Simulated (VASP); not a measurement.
Data:

```cif
data_EuO
_chemical_formula_sum 'Eu1 O1'
_space_group_name_H-M_alt 'P 1'
_space_group_IT_number 1
_cell_length_a 3.51943
_cell_length_b 3.51943
_cell_length_c 3.51943
_cell_angle_alpha 60.000
_cell_angle_beta 60.000
_cell_angle_gamma 60.000
loop_
_space_group_symop_operation_xyz
  'x, y, z'
loop_
_atom_site_label
_atom_site_type_symbol
_atom_site_fract_x
_atom_site_fract_y
_atom_site_fract_z
_atom_site_occupancy
Eu1 Eu 0.00000 0.00000 0.00000 1
O1 O 0.50000 0.50000 0.50000 1
```

All values below come from PW91 GGA, VASP's PBE PAW potentials (set 64) (plane waves; VASP 6.6.1). Settings: 520 eV cut-off, 9×9×9 Γ-centred mesh, Gaussian smearing of 0.050 eV, potentials Eu_2 O.

The 4f electrons are frozen in the core of the lanthanide potential, so 4f levels, which can set the real gap, and their magnetism are missing.

**Question.** Give the energy at these volumes per atom, relative to the lowest: 14.47, 14.94, 15.40, 15.86, 16.32 Å³.

**Answer.** 22.7, 5.5, 0.0, 4.3, 17.0 meV/atom. A third-order Birch-Murnaghan fit gives B0 = 113 GPa and B0′ = 4.6.

Measured: a 5.127 Å at 10 K (computed value off by -2.9 %), as given by Steeneken et al., (2012), arXiv:1203.6771. The calculation is for a static lattice, while the measured a holds thermal and zero-point effects, which are part of the difference.

The compound is EuO in the rock salt structure. It was relaxed first, which changed the volume by -9 %.
